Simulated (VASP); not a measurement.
# TePd (P6_3/mmc) in VASP: further runs

One crystal, TePd, is run at these levels: PBEsol; tasks: single point.

All numbers are computed with VASP 6.6.1; they aren't measurements. Logs are shortened: lines on timing, memory, paths and dates and some standing lists are left out, and cuts for length are marked.

### Step 1. Starting point

It takes space group P6_3/mmc (No. 194, hexagonal). The conventional cell has a = 4.152 Å, b = 4.152 Å, c = 5.672 Å, α = 90.00°, β = 90.00°, γ = 120.00°. Te (site symmetry -6m2) has 6 Pd at 2.79 Å as nearest neighbours. Around Pd (site symmetry -3m) lie 6 Te at 2.79 Å and 2 Pd at 2.84 Å.

### Step 2. Single point, PBEsol

File INCAR:

```
SYSTEM = TePd
PREC = Accurate
ENCUT = 520
EDIFF = 1E-6
ISMEAR = 0
SIGMA = 0.1
LREAL = .False.
LASPH = .True.
NELM = 60
ALGO = Normal
ISIF = 2
LWAVE = .False.
LCHARG = .False.
GGA = PS
NBANDS = 24
```

File KPOINTS:

```
regular mesh
0
Gamma
  4 4 3
  0 0 0
```

File POSCAR:

```
TePd
1.0
    4.1521000000      0.0000000000      0.0000000000
   -2.0760500000      3.5958240800      0.0000000000
    0.0000000000      0.0000000000      5.6719000000
Te Pd
2 2
Direct
    0.3333333333      0.6666666667      0.2500000000
    0.6666666667      0.3333333333      0.7500000000
    0.0000000000      0.0000000000      0.0000000000
    0.0000000000      0.0000000000      0.5000000000
```

Potentials or basis: VASP PAW PBE potentials, release 64 (Te, Pd).

Launch:

```console
cat potpaw_PBE.64/Te/POTCAR potpaw_PBE.64/Pd/POTCAR > POTCAR
mpirun -np 1 vasp_std > vasp.out
```

OUTCAR:

```text
SYSTEM = TePd
   PREC = Accurate
   ENCUT = 520
   EDIFF = 1E-6
   ISMEAR = 0
   LREAL = .False.
   LASPH = .True.
   NELM = 60
   ISIF = 2
   GGA = PS

 ion  position               nearest neighbor table
   1  0.333  0.667  0.250-   3 2.79   4 2.79   3 2.79   4 2.79   3 2.79   4 2.79
   2  0.667  0.333  0.750-   3 2.79   4 2.79   3 2.79   4 2.79   3 2.79   4 2.79
   3  0.000  0.000  0.000-   1 2.79   2 2.79   2 2.79   1 2.79   2 2.79   1 2.79   4 2.84   4 2.84

   4  0.000  0.000  0.500-   1 2.79   2 2.79   2 2.79   1 2.79   2 2.79   1 2.79   3 2.84   3 2.84

  LATTYP: Found a hexagonal cell.
 ALAT       =     4.1521000000
 C/A-ratio  =     1.3660316466

  Lattice vectors:

 A1 = (   4.1521000000,   0.0000000000,   0.0000000000)
 A2 = (  -2.0760500000,   3.5958240800,   0.0000000000)
 A3 = (   0.0000000000,   0.0000000000,   5.6719000000)

Analysis of symmetry for initial positions (statically):
=====================================================================
 Subroutine PRICEL returns:
 Original cell was already a primitive cell.

 Routine SETGRP: Setting up the symmetry group for a
 hexagonal supercell.

 Subroutine GETGRP returns: Found 24 space group operations
 (whereof 12 operations were pure point group operations)
 out of a pool of 24 trial point group operations.

The static configuration has the point symmetry D_3d.
 The point group associated with its full space group is D_6h.

Analysis of symmetry for dynamics (positions and initial velocities):
=====================================================================
 Subroutine PRICEL returns:
 Original cell was already a primitive cell.

 Routine SETGRP: Setting up the symmetry group for a
 hexagonal supercell.

 Subroutine GETGRP returns: Found 24 space group operations
 (whereof 12 operations were pure point group operations)
 out of a pool of 24 trial point group operations.

The dynamic configuration has the point symmetry D_3d.
 The point group associated with its full space group is D_6h.

 Subroutine INISYM returns: Found 24 space group operations
 (whereof 12 operations are pure point group operations),
 and found     1 'primitive' translations

----------------------------------------------------------------------------------------

                                     Primitive cell

  volume of cell :      84.6827

  direct lattice vectors                    reciprocal lattice vectors
     4.152100000  0.000000000  0.000000000     0.240841984  0.139050184  0.000000000
    -2.076050000  3.595824080  0.000000000     0.000000000  0.278100368  0.000000000
     0.000000000  0.000000000  5.671900000     0.000000000  0.000000000  0.176307763

  length of vectors
     4.152100000  4.152100001  5.671900000     0.278100368  0.278100368  0.176307763

  position of ions in fractional coordinates (direct lattice)
     0.333333333  0.666666667  0.250000000
     0.666666667  0.333333333  0.750000000
     0.000000000  0.000000000  0.000000000
     0.000000000  0.000000000  0.500000000

  ion indices of the primitive-cell ions
   primitive index   ion index
                 1           1
                 2           2
                 3           3
                 4           4

----------------------------------------------------------------------------------------

 KPOINTS: regular mesh

Automatic generation of k-mesh.
 Grid dimensions read from file:
 generate k-points for:    4    4    3

 Generating k-lattice:

  Cartesian coordinates                     Fractional coordinates (reciprocal lattice)
     0.060210496  0.034762546  0.000000000     0.250000000  0.000000000  0.000000000
     0.000000000  0.069525092  0.000000000     0.000000000  0.250000000  0.000000000
     0.000000000  0.000000000  0.058769254     0.000000000  0.000000000  0.333333333

  Length of vectors
     0.069525092  0.069525092  0.058769254

  Shift w.r.t. Gamma in fractional coordinates (k-lattice)
     0.000000000  0.000000000  0.000000000

 Subroutine IBZKPT returns following result:
 ===========================================

 Found      8 irreducible k-points:

 Following reciprocal coordinates:
            Coordinates               Weight
  0.000000  0.000000  0.000000      1.000000
  0.250000  0.000000  0.000000      6.000000
  0.500000  0.000000  0.000000      3.000000
  0.250000  0.250000  0.000000      6.000000
  0.000000  0.000000  0.333333      2.000000
  0.250000  0.000000  0.333333     12.000000
  0.500000  0.000000  0.333333      6.000000
  0.250000  0.250000  0.333333     12.000000
   k-points           NKPTS =      8   k-points in BZ     NKDIM =      8   number of bands    NBANDS=     24
   number of dos      NEDOS =    301   number of ions     NIONS =      4
   total plane-waves  NPLWV =  43008
   dimension x,y,z NGX =    32 NGY =   32 NGZ =   42
   dimension x,y,z NGXF=    64 NGYF=   64 NGZF=   84
   ions per type =               2   2
   NGX,Y,Z   is equivalent  to a cutoff of  12.81, 12.81, 12.31 a.u.
   NGXF,Y,Z  is equivalent  to a cutoff of  25.62, 25.62, 24.62 a.u.
 SYSTEM =  TePd
   PREC   = accura    normal or accurate (medium, high low for compatibility)
   ISTART =      0    job   : 0-new  1-cont  2-samecut
   ICHARG =      2    charge: 1-file 2-atom 10-const
   ISPIN  =      1    spin polarized calculation?
   LNONCOLLINEAR =      F non collinear calculations
   LSORBIT =      F    spin-orbit coupling
   LASPH  =      T    aspherical Exc in radial PAW
   ENCUT  =  520.0 eV  38.22 Ry    6.18 a.u.   7.72  7.72 10.55*2*pi/ulx,y,z
   NELM   =     60;   NELMIN=  2; NELMDL= -5     # of ELM steps
   EDIFF  = 0.1E-05   stopping-criterion for ELM
   LREAL  =      F    real-space projection
   EDIFFG = 0.1E-04   stopping-criterion for IOM
   NSW    =      0    number of steps for IOM
   IBRION =     -1    ionic relax: 0-MD 1-quasi-New 2-CG
   NFREE  =      0    steps in history (QN), initial steepest desc. (CG)
   ISIF   =      2    stress and relaxation
   ISYM   =      2    0-nonsym 1-usesym 2-fastsym
   POTIM  = 0.5000    time-step for ionic-motion
   TEBEG  =    0.0;   TEEND  =   0.0 temperature during run
   PSTRESS=    0.0 pullay stress
   NELECT =      32.0000    total number of electrons
   NUPDOWN=      -1.0000    fix difference up-down
   EMIN   =  10.00;   EMAX   =-10.00  energy-range for DOS
   EFERMI =   0.00;   METHOD = LEGACY
   ISMEAR =     0;   SIGMA  =   0.10  broadening in eV -4-tet -1-fermi 0-gaus
   EFERMI_NEDOS =   21; number of points for ismear=-14 and -15
   IALGO  =     38    algorithm
   IMIX   =      4    mixing-type and parameters
     AMIX     =   0.40;   BMIX     =  1.00
     AMIX_MAG =   1.60;   BMIX_MAG =  1.00
  volume/ion in A,a.u.               =      21.17       142.87
  Fermi-wavevector in a.u.,A,eV,Ry     =   1.183568  2.236619 19.059494  1.400833
  Thomas-Fermi vector in A             =   2.319800
   LORBIT       =      0    0 simple, 1 ext, 2 COOP (PROOUT), +10 PAW based schemes
   GGA     = PS    functional components
   LHFCALC =     F    Hartree Fock is set to
   AEXX    =    0.0000 exact exchange contribution
   IVDW    =     0    specifies the selected vdW correction
   LEPSILON=     F    determine dielectric tensor
   LRPA    =     F    only Hartree local field effects (RPA)
 non-spin polarized calculation
 Gauss-broadening in eV      SIGMA  =   0.10
  energy-cutoff  :      520.00
  volume of cell :       84.68
 maximum number of plane-waves:      2319
 NGX is ok and might be reduce to    32
   NGX = 15   NGY = 15   NGZ = 21

 number of electron      31.9999995 magnetization

 Free energy of the ion-electron system (eV)
  ---------------------------------------------------
  ext. energy  EPLUGINS =         0.00000000
  ---------------------------------------------------
  free energy    TOTEN  =       -20.52166987 eV

  energy without entropy =      -20.50796149  energy(sigma->0) =      -20.51481568

 E-fermi :   9.0244     XC(G=0): -11.2847

 val. band max:        8.9700235990   @ k =   0.2500   0.2500   0.0000
 cond. band min:       9.0904196038   @ k =   0.2500   0.2500   0.0000
 fundamental gap:      0.1203960048
 Fermi energy:         9.0244027120

 k-point     1 :       0.0000    0.0000    0.0000
  band No.  band energies     occupation
      1      -4.4520      2.00000
      2      -2.0660      2.00000
      3       2.4946      2.00000
      4       3.6239      2.00000
      5       3.6239      2.00000
      6       4.5892      2.00000
[... 16 lines left out ...]
     23      17.0988      0.00000
     24      17.0988      0.00000

 k-point     2 :       0.2500    0.0000    0.0000
  band No.  band energies     occupation
      1      -3.9141      2.00000
      2      -2.2539      2.00000
      3       3.2419      2.00000
      4       3.7875      2.00000
      5       3.8570      2.00000
      6       4.2098      2.00000
[... 16 lines left out ...]
     23      15.3148      0.00000
     24      16.3704      0.00000

 k-point     3 :       0.5000    0.0000    0.0000
  band No.  band energies     occupation
      1      -2.9300      2.00000
      2      -2.7380      2.00000
      3       2.4221      2.00000
      4       3.8572      2.00000
      5       4.2474      2.00000
      6       4.6788      2.00000
[... 16 lines left out ...]
     23      18.1346      0.00000
     24      18.9666      0.00000

 k-point     4 :       0.2500    0.2500    0.0000
  band No.  band energies     occupation
      1      -3.1201      2.00000
      2      -2.5176      2.00000
      3       2.8627      2.00000
      4       3.6820      2.00000
      5       3.7505      2.00000
      6       4.3579      2.00000
[... 16 lines left out ...]
     23      16.7648      0.00000
     24      17.1423      0.00000

 k-point     5 :       0.0000    0.0000    0.3333
  band No.  band energies     occupation
      1      -4.0303      2.00000
      2      -2.9228      2.00000
      3       3.8297      2.00000
      4       4.0063      2.00000
      5       4.0063      2.00000
      6       4.9482      2.00000
[... 16 lines left out ...]
     23      15.5928      0.00000
     24      15.5928      0.00000

 k-point     6 :       0.2500    0.0000    0.3333
  band No.  band energies     occupation
      1      -3.5710      2.00000
      2      -2.7574      2.00000
      3       3.1271      2.00000
      4       3.7232      2.00000
      5       4.1132      2.00000
      6       4.8922      2.00000
[... 16 lines left out ...]
     23      16.2701      0.00000
     24      16.6340      0.00000

 k-point     7 :       0.5000    0.0000    0.3333
  band No.  band energies     occupation
      1      -2.8457      2.00000
      2      -2.7450      2.00000
      3       2.5305      2.00000
      4       3.2304      2.00000
      5       4.1412      2.00000
      6       4.7999      2.00000
[... 16 lines left out ...]
     23      16.2807      0.00000
     24      18.0084      0.00000

 k-point     8 :       0.2500    0.2500    0.3333
  band No.  band energies     occupation
      1      -2.9535      2.00000
      2      -2.6476      2.00000
      3       3.0210      2.00000
      4       3.2574      2.00000
      5       3.9161      2.00000
      6       4.3536      2.00000
[... 16 lines left out ...]
     23      16.0332      0.00000
     24      16.8550      0.00000

------------------------ aborting loop because EDIFF is reached ----------------------------------------

  FORCE on cell =-STRESS in cart. coord.  units (eV):
  Direction    XX          YY          ZZ          XY          YZ          ZX
  --------------------------------------------------------------------------------------
  -------------------------------------------------------------------------------------
  Total       -0.1378996     -0.1378996     -0.7701855     -0.0000000      0.0000000      0.0000000
  in kB       -2.6090273     -2.6090273    -14.5717297     -0.0000000      0.0000000      0.0000000
  external PRESSURE =      -6.5965948 kB  Pullay stress =       0.0000000 kB

 VOLUME and BASIS-vectors are now :
 -----------------------------------------------------------------------------
  energy-cutoff  :      520.00
  volume of cell :       84.68
      direct lattice vectors                 reciprocal lattice vectors
     4.152100000  0.000000000  0.000000000     0.240841984  0.139050184  0.000000000
    -2.076050000  3.595824080  0.000000000     0.000000000  0.278100368  0.000000000
     0.000000000  0.000000000  5.671900000     0.000000000  0.000000000  0.176307763

 POSITION                                       TOTAL-FORCE (eV/Angst)
 -----------------------------------------------------------------------------------
     -0.00000      2.39722      1.41797         0.000000      0.000000      0.000000
      2.07605      1.19861      4.25392        -0.000000      0.000000      0.000000
      0.00000      0.00000      0.00000        -0.000000      0.000000      0.000000
      0.00000      0.00000      2.83595         0.000000      0.000000      0.000000
 -----------------------------------------------------------------------------------
    total drift:                               -0.000000      0.000000     -0.000000

  FREE ENERGIE OF THE ION-ELECTRON SYSTEM (eV)
  ---------------------------------------------------
  free  energy   TOTEN  =       -20.5216698716 eV

  energy  without entropy=      -20.5079614865  energy(sigma->0) =      -20.51481568
```

It took 42 s on 1 thread of AMD EPYC 7R13, shared host; peak memory 0.17 GiB.

What came out:

```yaml
Free_energy: -20.5217 eV
Pressure: -0.7 GPa
Band_gap_on_the_k_mesh: none (metal or under the smearing width)
```

Levels at points of the mesh, in eV from the Fermi level:
```tsv
k point	band 12	band 13	band 14	band 15	band 16	band 17	band 18	band 19	band 20	band 21
(0.00, 0.00, 0.00)	-2.10	-1.05	-1.05	-0.20	0.49	1.85	1.85	2.32	3.33	5.21
(0.50, 0.00, 0.00)	-2.76	-2.27	-2.11	-2.08	-1.50	0.90	2.30	3.93	3.98	4.93
```

Caveat: the k mesh is coarse (spacing up to 0.44 Å⁻¹), so the values aren't converged; the PAW data sets were made with another functional, which shifts forces and pressure a little. Spin-orbit coupling is left out, which matters for the levels of Te.

### Step 3. Single point, PBEsol

File INCAR:

```
PREC = Accurate
ENCUT = 520
EDIFF = 1E-6
ISMEAR = 0
SIGMA = 0.1
LREAL = False
LASPH = True
NELM = 100
ALGO = Normal
ISIF = 2
LWAVE = False
LCHARG = True
GGA = PS
LELF = True
LVHAR = True
NBANDS = 24
```

File KPOINTS:

```
regular mesh
0
Gamma
  4 4 3
```

POSCAR is that of step 2.

Potentials or basis: VASP PAW PBE potentials, release 64 (Te, Pd).

Launch:

```console
cat potpaw_PBE.64/Te/POTCAR potpaw_PBE.64/Pd/POTCAR > POTCAR
mpirun -np 1 vasp_std > vasp.out
```

Wall time 45 s (1 thread of AMD EPYC 7R13, shared host); peak memory 0.17 GiB.

It converged, with:

```yaml
Free_energy: -20.5217 eV
Pressure: -0.7 GPa
Band_gap_on_the_k_mesh: none (metal or under the smearing width)
```

Stress tensor (GPa, compression positive):
```
-0.26  0.00  0.00
 0.00 -0.26  0.00
 0.00  0.00 -1.46
```

Levels at points of the mesh, in eV from the Fermi level:
```csv
k point,band 14,band 15,band 16,band 17,band 18,band 19
"(0.00, 0.00, 0.00)",-1.05,-0.20,0.49,1.85,1.85,2.32
"(0.50, 0.00, 0.00)",-2.11,-2.08,-1.50,0.90,2.30,3.93
```

Caveat: the k mesh is coarse (spacing up to 0.44 Å⁻¹), so the values aren't converged; the PAW data sets were made with another functional, which shifts forces and pressure a little. Spin-orbit coupling is left out, which matters for the levels of Te.
